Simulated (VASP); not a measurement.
# MoSe2 with PBE + D3(BJ): from relaxation to properties, part 3 of 9

How well does PBE + D3(BJ) reproduce what experiment finds for MoSe2? The cell is relaxed first, and properties follow on it. The start is a cell from a database of measured crystal structures.

VASP 6.6.1, plane waves and PAW; the level of theory is named at each step.

So far, gap on the k-mesh (eV): step 2 (relaxing cell and atoms (PBE + D3(BJ))) 0.822; step 3 (second relaxation) 0.822. The relaxed cell has a = 3.275, c = 12.697 Å (conventional setting).

The database entry behind the starting cell has ideal inner coordinates that were not refined, so it need not match the best structure at ambient conditions.

## 5. Bands along the symmetry lines (PBE + D3(BJ))

Level of this step: PBE with D3(BJ); plane waves and PAW (Mo_sv, Se) (VASP).

Levels along the symmetry lines show where the bands peak and cross; KPOINTS_OPT computes them in the converged potential.

Input file INCAR:

```
SYSTEM = MoSe2
PREC = Accurate
ENCUT = 400
EDIFF = 1E-06
NELM = 100
ISMEAR = 0
SIGMA = 0.05
LREAL = .FALSE.
ALGO = Normal
GGA = PE
IVDW = 12
NBANDS = 42
LASPH = .TRUE.
LORBIT = 11
LWAVE = .FALSE.
LCHARG = .FALSE.
KPAR = 4
```

Input file POSCAR:

```
MoSe2
1.0
    3.2752663999      0.0000000000      0.0000000000
   -1.6376332000      2.8364639065      0.0000000000
    0.0000000000      0.0000000000     12.6966344002
Mo Se
2 4
Direct
    0.3333333333      0.6666666667      0.2500000000
    0.6666666667      0.3333333333      0.7500000000
    0.3333333333      0.6666666667      0.6180149227
    0.6666666667      0.3333333333      0.1180149227
    0.3333333333      0.6666666667      0.8819850773
    0.6666666667      0.3333333333      0.3819850773
```

Input file KPOINTS:

```
Automatic mesh
0
Gamma
8 8 2
0 0 0
```

Input file KPOINTS_OPT:

```
Line mode
16
Line-mode
Reciprocal
  0.00000000   0.00000000   0.00000000 GAMMA
  0.50000000   0.00000000   0.00000000 M

  0.50000000   0.00000000   0.00000000 M
  0.33333333   0.33333333   0.00000000 K

  0.33333333   0.33333333   0.00000000 K
  0.00000000   0.00000000   0.00000000 GAMMA

  0.00000000   0.00000000   0.00000000 GAMMA
  0.00000000   0.00000000   0.50000000 A

  0.00000000   0.00000000   0.50000000 A
  0.50000000   0.00000000   0.50000000 L

  0.50000000   0.00000000   0.50000000 L
  0.33333333   0.33333333   0.50000000 H

  0.33333333   0.33333333   0.50000000 H
  0.00000000   0.00000000   0.50000000 A

  0.50000000   0.00000000   0.50000000 L
  0.50000000   0.00000000   0.00000000 M

  0.33333333   0.33333333   0.00000000 K
  0.33333333   0.33333333   0.50000000 H
```

Potentials, in the order of the species: Mo_sv and Se (PBE family, release 64).

The run is started by

```
$ mpirun -np 4 vasp_std
```

What it wrote:

```text
[... set-up lines as in an earlier step ...]
 entering main loop
       N       E                     dE             d eps       ncg     rms          rms(c)
DAV:   1     0.361284189398E+03    0.36128E+03   -0.24731E+04  1856   0.946E+02
DAV:   2    -0.256769665375E+02   -0.38696E+03   -0.37041E+03  2014   0.281E+02
DAV:   3    -0.415628140002E+02   -0.15886E+02   -0.15668E+02  2050   0.525E+01
DAV:   4    -0.417199823762E+02   -0.15717E+00   -0.15701E+00  2008   0.542E+00
DAV:   5    -0.417210897801E+02   -0.11074E-02   -0.11071E-02  1986   0.478E-01    0.252E+01
DAV:   6    -0.405219776768E+02    0.11991E+01   -0.61575E+00  1806   0.151E+01    0.741E+00
DAV:   7    -0.401901660391E+02    0.33181E+00   -0.40009E+00  1722   0.108E+01    0.670E+00
DAV:   8    -0.397906848499E+02    0.39948E+00   -0.54092E-01  1764   0.472E+00    0.165E+00
DAV:   9    -0.397947859393E+02   -0.41011E-02   -0.93151E-02  1972   0.127E+00    0.105E+00
DAV:  10    -0.397909883688E+02    0.37976E-02   -0.11584E-02  1816   0.616E-01    0.198E-01
DAV:  11    -0.397911571176E+02   -0.16875E-03   -0.74327E-04  2064   0.118E-01    0.716E-02
DAV:  12    -0.397911827932E+02   -0.25676E-04   -0.49279E-05  1840   0.282E-02    0.206E-02
DAV:  13    -0.397912024857E+02   -0.19693E-04   -0.32493E-05  1818   0.263E-02    0.219E-02
DAV:  14    -0.397912015301E+02    0.95562E-06   -0.48203E-06  1766   0.119E-02
   1 F= -.42677605E+02 E0= -.42677605E+02  d E =-.708129E-30
 Start KPOINTS_OPT (optional k-point list driver)
k-point batch [1-20\144]
       N       E                     dE             ncg
DAV:   1    -0.207134620053E+04   -0.21293E+05     1880
DAV:   2    -0.983060295380E+04   -0.77593E+04     2036
DAV:   3    -0.101491051575E+05   -0.31850E+03     2002
DAV:   4    -0.101523847086E+05   -0.32796E+01     1976
DAV:   5    -0.101524081826E+05   -0.23474E-01     1934
DAV:   6    -0.101524085002E+05   -0.31758E-03     2010
DAV:   7    -0.101524085060E+05   -0.58179E-05     1792
DAV:   8    -0.101524085062E+05   -0.16722E-06     1452
[...]
k-point batch [141-144\144]
       N       E                     dE             ncg
DAV:   1     0.286884388953E+05   -0.80125E+04      392
DAV:   2     0.271976995385E+05   -0.14907E+04      392
DAV:   3     0.271371442302E+05   -0.60555E+02      400
DAV:   4     0.271365772034E+05   -0.56703E+00      368
DAV:   5     0.271365734668E+05   -0.37366E-02      384
DAV:   6     0.271365734195E+05   -0.47323E-04      368
DAV:   7     0.271365734187E+05   -0.83965E-06      328
```

The job ended after 45 s (4 MPI ranks of Intel Xeon Platinum 8488C (Sapphire Rapids), shared host; peak memory 1.1 GiB).

OUTCAR, selected parts (step 5):

```text
   k-points           NKPTS =     20   k-points in BZ     NKDIM =     20   number of bands    NBANDS=     42

   NELECT =      52.0000    total number of electrons

 E-fermi :   7.2052

 k-point     1 :       0.0000    0.0000    0.0000
  band No.  band energies     occupation
    ...
     22       5.2983      2.00000
     23       5.2983      2.00000
     24       5.5700      2.00000
     25       6.1187      2.00000
     26       6.7813      2.00000
     27       9.2387      0.00000
     28       9.2387      0.00000
     29       9.3306      0.00000
     30       9.3306      0.00000
     31       9.3761      0.00000
    ...

 Edisp (eV)   -2.88640

  Total       0.02575     0.02575     0.01001    -0.00000    -0.00000    -0.00000
  in kB       0.34974     0.34974     0.13591    -0.00000    -0.00000    -0.00000
  external pressure =        0.28 kB  Pullay stress =        0.00 kB

 POSITION                                       TOTAL-FORCE (eV/Angst)
 -----------------------------------------------------------------------------------
     -0.00000      1.89098      3.17416        -0.000000      0.000000      0.000000
      1.63763      0.94549      9.52248         0.000000     -0.000000      0.000000
     -0.00000      1.89098      7.84671        -0.000000     -0.000000     -0.009156
      1.63763      0.94549      1.49839         0.000000      0.000000     -0.009156
     -0.00000      1.89098     11.19824        -0.000000      0.000000      0.009156
      1.63763      0.94549      4.84992         0.000000      0.000000      0.009156
 -----------------------------------------------------------------------------------
    total drift:                               -0.000000      0.000000     -0.000000

  FREE ENERGIE OF THE ION-ELECTRON SYSTEM (eV)
  ---------------------------------------------------
  free  energy   TOTEN  =       -42.6776046925 eV

  energy  without entropy=      -42.6776046925  energy(sigma->0) =      -42.67760469

[... 9 parts as in an earlier step ...]

[... 7 further parts left out ...]
```

Spin-orbit coupling is off here; it would split degenerate levels.

Numbers from this step:

* bands: 42
* Fermi energy: 7.205 eV
* pressure: 0.02785 GPa
* least gap on mesh and path: 0.7202 eV
* least direct gap on mesh and path: 1.464 eV
* conduction bottom at k: 0.1778, 0.1778, 0
* least direct gap at k: 0.3333, 0.3333, 0

The electronic bands at the labelled points (eV, zero at the valence-band top; v1 is the highest filled band, c1 the lowest empty one):

| point | v4 | v3 | v2 | v1 | c1 | c2 | c3 | c4 |
| --- | --- | --- | --- | --- | --- | --- | --- | --- |
| Γ | -1.48 | -1.21 | -0.66 | 0.00 | 2.46 | 2.46 | 2.55 | 2.55 |
| 0.47 of the way | -1.79 | -1.29 | -1.22 | -1.14 | 1.16 | 1.77 | 1.91 | 2.04 |
| M | -1.25 | -1.20 | -1.14 | -0.87 | 1.55 | 1.61 | 1.78 | 2.18 |
| 0.47 of the way | -2.42 | -2.06 | -0.83 | -0.57 | 1.43 | 1.60 | 2.07 | 2.20 |
| K | -2.39 | -2.39 | -0.55 | -0.30 | 1.16 | 1.16 | 1.48 | 2.63 |
| 0.53 of the way | -1.46 | -1.24 | -1.20 | -1.13 | 0.81 | 1.65 | 1.72 | 1.74 |
| Γ | -1.48 | -1.21 | -0.66 | 0.00 | 2.46 | 2.46 | 2.55 | 2.55 |
| 0.47 of the way | -1.49 | -1.49 | -0.43 | -0.03 | 2.46 | 2.46 | 2.51 | 2.51 |
| A | -1.52 | -1.52 | -0.16 | -0.16 | 2.47 | 2.47 | 2.47 | 2.47 |
| 0.47 of the way | -1.80 | -1.80 | -1.13 | -1.13 | 1.51 | 1.51 | 1.91 | 1.91 |
| L | -1.18 | -1.18 | -1.04 | -1.04 | 1.58 | 1.58 | 2.00 | 2.00 |
| 0.47 of the way | -2.36 | -2.36 | -0.69 | -0.69 | 1.53 | 1.53 | 2.14 | 2.14 |
| H | -2.64 | -2.64 | -0.45 | -0.45 | 1.17 | 1.17 | 2.04 | 2.04 |
| 0.47 of the way | -1.57 | -1.57 | -1.13 | -1.13 | 1.10 | 1.10 | 1.83 | 1.83 |
| A | -1.52 | -1.52 | -0.16 | -0.16 | 2.47 | 2.47 | 2.47 | 2.47 |
| jump to L | -1.18 | -1.18 | -1.04 | -1.04 | 1.58 | 1.58 | 2.00 | 2.00 |
| 0.47 of the way | -1.22 | -1.15 | -1.15 | -0.93 | 1.56 | 1.60 | 1.86 | 2.12 |
| M | -1.25 | -1.20 | -1.14 | -0.87 | 1.55 | 1.61 | 1.78 | 2.18 |
| jump to K | -2.39 | -2.39 | -0.55 | -0.30 | 1.16 | 1.16 | 1.48 | 2.63 |
| 0.53 of the way | -2.50 | -2.50 | -0.52 | -0.36 | 1.17 | 1.17 | 1.66 | 2.46 |
| H | -2.64 | -2.64 | -0.45 | -0.45 | 1.17 | 1.17 | 2.04 | 2.04 |

Of the projections kept (Mo, Se), the largest for each band there; the rest of the weight can lie on other orbitals:

| point | v4 | v3 | v2 | v1 | c1 | c2 | c3 | c4 |
| --- | --- | --- | --- | --- | --- | --- | --- | --- |
| Γ | Mo 0.67 | Mo 0.86 | Se 0.94 | Mo 0.72 | Se 0.59 | Se 0.59 | Se 0.63 | Se 0.63 |
| M | Mo 0.63 | Se 0.86 | Mo 0.75 | Se 0.83 | Mo 0.96 | Mo 0.95 | Mo 0.91 | Mo 0.90 |
| K | Se 0.63 | Se 0.63 | Mo 0.87 | Mo 0.83 | Mo 0.92 | Mo 0.92 | Mo 0.76 | Mo 0.79 |
| Γ | Mo 0.67 | Mo 0.86 | Se 0.94 | Mo 0.72 | Se 0.59 | Se 0.59 | Se 0.63 | Se 0.63 |
| A | Mo 0.66 | Mo 0.66 | Mo 0.62 | Mo 0.62 | Se 0.61 | Se 0.61 | Se 0.61 | Se 0.61 |
| L | Mo 0.69 | Mo 0.69 | Se 0.84 | Se 0.84 | Mo 0.96 | Mo 0.96 | Mo 0.90 | Mo 0.90 |

The path lowers the gap by 0.10 eV against the mesh alone, so a band edge lies off the mesh.

## 6. Density of states (PBE + D3(BJ))

A density of states needs more k-points than a total energy; ISMEAR = -5 takes tetrahedra, and LORBIT projects the states on the PAW spheres. The mesh is finer than in the run before.

INCAR: that of step 5 with these lines changed.

```diff
@@ -5,3 +5,3 @@
 NELM = 100
-ISMEAR = 0
+ISMEAR = -5
 SIGMA = 0.05
@@ -17 +17,2 @@
 KPAR = 4
+NEDOS = 2001
```

POSCAR is that of step 5.

Input file KPOINTS:

```
Automatic mesh
0
Gamma
12 12 3
0 0 0
```

The run is started by

```
$ mpirun -np 4 vasp_std
```

What it wrote:

```text
[... set-up lines as in an earlier step ...]
 entering main loop
       N       E                     dE             d eps       ncg     rms          rms(c)
DAV:   1     0.365895188337E+03    0.36590E+03   -0.24661E+04  3536   0.945E+02
DAV:   2    -0.241688877060E+02   -0.39006E+03   -0.37342E+03  3804   0.280E+02
DAV:   3    -0.415312148406E+02   -0.17362E+02   -0.17108E+02  3876   0.544E+01
DAV:   4    -0.417202660331E+02   -0.18905E+00   -0.18885E+00  3744   0.585E+00
DAV:   5    -0.417215725956E+02   -0.13066E-02   -0.13062E-02  3776   0.517E-01    0.252E+01
DAV:   6    -0.405220086197E+02    0.11996E+01   -0.61044E+00  3390   0.151E+01    0.741E+00
DAV:   7    -0.401901157080E+02    0.33189E+00   -0.39981E+00  3252   0.109E+01    0.670E+00
DAV:   8    -0.397917429972E+02    0.39837E+00   -0.55255E-01  3432   0.473E+00    0.165E+00
DAV:   9    -0.397958150687E+02   -0.40721E-02   -0.92629E-02  3726   0.127E+00    0.104E+00
DAV:  10    -0.397920873723E+02    0.37277E-02   -0.11507E-02  3584   0.616E-01    0.192E-01
DAV:  11    -0.397922578854E+02   -0.17051E-03   -0.72654E-04  3792   0.116E-01    0.698E-02
DAV:  12    -0.397922829780E+02   -0.25093E-04   -0.49306E-05  3582   0.283E-02    0.201E-02
DAV:  13    -0.397923023487E+02   -0.19371E-04   -0.33029E-05  3436   0.265E-02    0.215E-02
DAV:  14    -0.397923014462E+02    0.90243E-06   -0.46601E-06  3462   0.117E-02
   1 F= -.42678705E+02 E0= -.42678705E+02  d E =0.000000E+00
```

Run time: 21 s. Hardware: 4 MPI ranks; peak memory 1.1 GiB.

Parts of OUTCAR (step 6):

```text
   k-points           NKPTS =     38   k-points in BZ     NKDIM =     38   number of bands    NBANDS=     42

   NELECT =      52.0000    total number of electrons

 E-fermi :   6.8133

 k-point     1 :       0.0000    0.0000    0.0000
  band No.  band energies     occupation
    ...
     22       5.2983      2.00000
     23       5.2983      2.00000
     24       5.5701      2.00000
     25       6.1186      2.00000
     26       6.7813      2.00000
     27       9.2387      0.00000
     28       9.2387      0.00000
     29       9.3306      0.00000
     30       9.3306      0.00000
     31       9.3761      0.00000
    ...

 Edisp (eV)   -2.88640

  Total       0.02194     0.02194     0.00681    -0.00000    -0.00000     0.00000
  in kB       0.29799     0.29799     0.09255    -0.00000    -0.00000     0.00000
  external pressure =        0.23 kB  Pullay stress =        0.00 kB

 POSITION                                       TOTAL-FORCE (eV/Angst)
 -----------------------------------------------------------------------------------
     -0.00000      1.89098      3.17416        -0.000000      0.000000      0.000000
      1.63763      0.94549      9.52248         0.000000     -0.000000      0.000000
     -0.00000      1.89098      7.84671         0.000000     -0.000000     -0.009361
      1.63763      0.94549      1.49839         0.000000      0.000000     -0.009361
     -0.00000      1.89098     11.19824        -0.000000     -0.000000      0.009361
      1.63763      0.94549      4.84992         0.000000      0.000000      0.009361
 -----------------------------------------------------------------------------------
    total drift:                               -0.000000      0.000000     -0.000000

  FREE ENERGIE OF THE ION-ELECTRON SYSTEM (eV)
  ---------------------------------------------------
  free  energy   TOTEN  =       -42.6787046086 eV

  energy  without entropy=      -42.6787046086  energy(sigma->0) =      -42.67870461

[... 7 parts as in an earlier step ...]

[... 9 further parts left out ...]
```

This step gave:

| Property | Result |
| --- | --- |
| irreducible k-points | 38 |
| Fermi energy | 6.813 eV |
| pressure | 0.02295 GPa |
| conduction bottom at k | 0.1667, 0.1667, 0 |
| gap on the k-mesh | 0.7521 eV |
| least direct gap on the k-mesh | 1.464 eV |

The density of states has structure finer than the step of the table below, so its rows give means over 0.5 eV, whole bins alone (the curve runs from -12.0 to 2.65 eV). Peaks (eV: height): total -2.04: 10.2, 1.62: 9.02, 1.86: 11.5, 2.34: 8.17; Mo d -2.04: 3.27, -1.08: 3.41, 1.62: 5.95, 1.86: 7.27; Se p -5.62: 2.40, -5.38: 2.85, -3.31: 2.71, -2.04: 3.54; Se s -4.34: 0.165, -3.94: 0.222, -2.51: 0.134, 1.86: 0.139; Mo p -3.94: 0.135, -3.31: 0.123, -2.04: 0.199, -1.56: 0.185.

States under -12.0 eV and over 2.7 eV are left out. Density of states against energy, zero at the valence-band top; means over each step; values in states/eV/cell:

| energy (eV) | total | Mo d | Se p | Se s | Mo p | Se d | Mo s |
| --- | --- | --- | --- | --- | --- | --- | --- |
| -7.0 | 0 | 0 | 0 | 0 | 0 | 0 | 0 |
| -6.5 | 0.303 | 0.0287 | 0.0963 | 0.00365 | 0.00166 | 0.00112 | 0.0261 |
| -6.0 | 2.42 | 0.286 | 0.806 | 0.0227 | 0.0268 | 0.0116 | 0.153 |
| -5.5 | 6.24 | 1.06 | 2.13 | 0.0560 | 0.0846 | 0.0383 | 0.191 |
| -5.0 | 3.52 | 0.659 | 1.21 | 0.0551 | 0.0488 | 0.0234 | 0.0795 |
| -4.5 | 3.82 | 0.707 | 1.29 | 0.106 | 0.0652 | 0.0304 | 0.119 |
| -4.0 | 5.28 | 1.12 | 1.77 | 0.159 | 0.0949 | 0.0502 | 0.145 |
| -3.5 | 4.89 | 1.30 | 1.69 | 0.0850 | 0.0752 | 0.0509 | 0.0681 |
| -3.0 | 4.77 | 1.56 | 1.60 | 0.0505 | 0.0635 | 0.0577 | 0.0265 |
| -2.5 | 5.57 | 1.69 | 1.96 | 0.0822 | 0.0861 | 0.0553 | 0.0223 |
| -2.0 | 6.53 | 1.84 | 2.40 | 0.0684 | 0.147 | 0.0693 | 0.0253 |
| -1.5 | 4.75 | 1.44 | 1.62 | 0.0372 | 0.124 | 0.0592 | 0.0154 |
| -1.0 | 5.74 | 2.68 | 1.39 | 0.0441 | 0.0800 | 0.0520 | 0.0267 |
| -0.5 | 2.00 | 0.993 | 0.456 | 0.0223 | 0.0203 | 0.0135 | 0.0177 |
| 0.0 | 0.106 | 0.0560 | 0.0226 | 0.00349 | 2.2e-4 | 9.5e-4 | 0.00295 |
| 0.5 | 0.00190 | 0.00101 | 2.4e-4 | 4.5e-5 | 1.3e-5 | 4.7e-5 | 1.6e-6 |
| 1.0 | 1.73 | 1.01 | 0.211 | 0.0349 | 0.00702 | 0.0335 | 0.00878 |
| 1.5 | 6.11 | 3.97 | 0.758 | 0.0813 | 0.0261 | 0.0922 | 0.0392 |
| 2.0 | 8.12 | 4.77 | 1.42 | 0.0879 | 0.0454 | 0.149 | 0.0688 |

The gap on this mesh is 0.75 eV. In the top eV of the valence band the largest shares in the PAW spheres are Mo d 48 % and Se p 24 %; in the lowest eV of the conduction band, Mo d 64 % and Se p 12 %. The rest lies in smaller channels or between the spheres.

[end of part 3 of 9]

[Lines on the potential files, build, host, timing and source positions are cut from VASP's logs without a mark.]

[Logs are printed without paths, hosts, clocks, repeated set-up lines and the standing remarks that a program may print on its own settings, such as how far it seeks lower states.]

[Hosts, paths, dates, database ids (printed as entryN), source tags and the programs' standing remarks are cut or masked in the printed files.]

[A measured line is paired with the nearest computed mode of its activity, which favours agreement.]

[In band tables of VASP the shares of atoms and orbitals are scaled to a sum of 1 inside the atoms' spheres.]
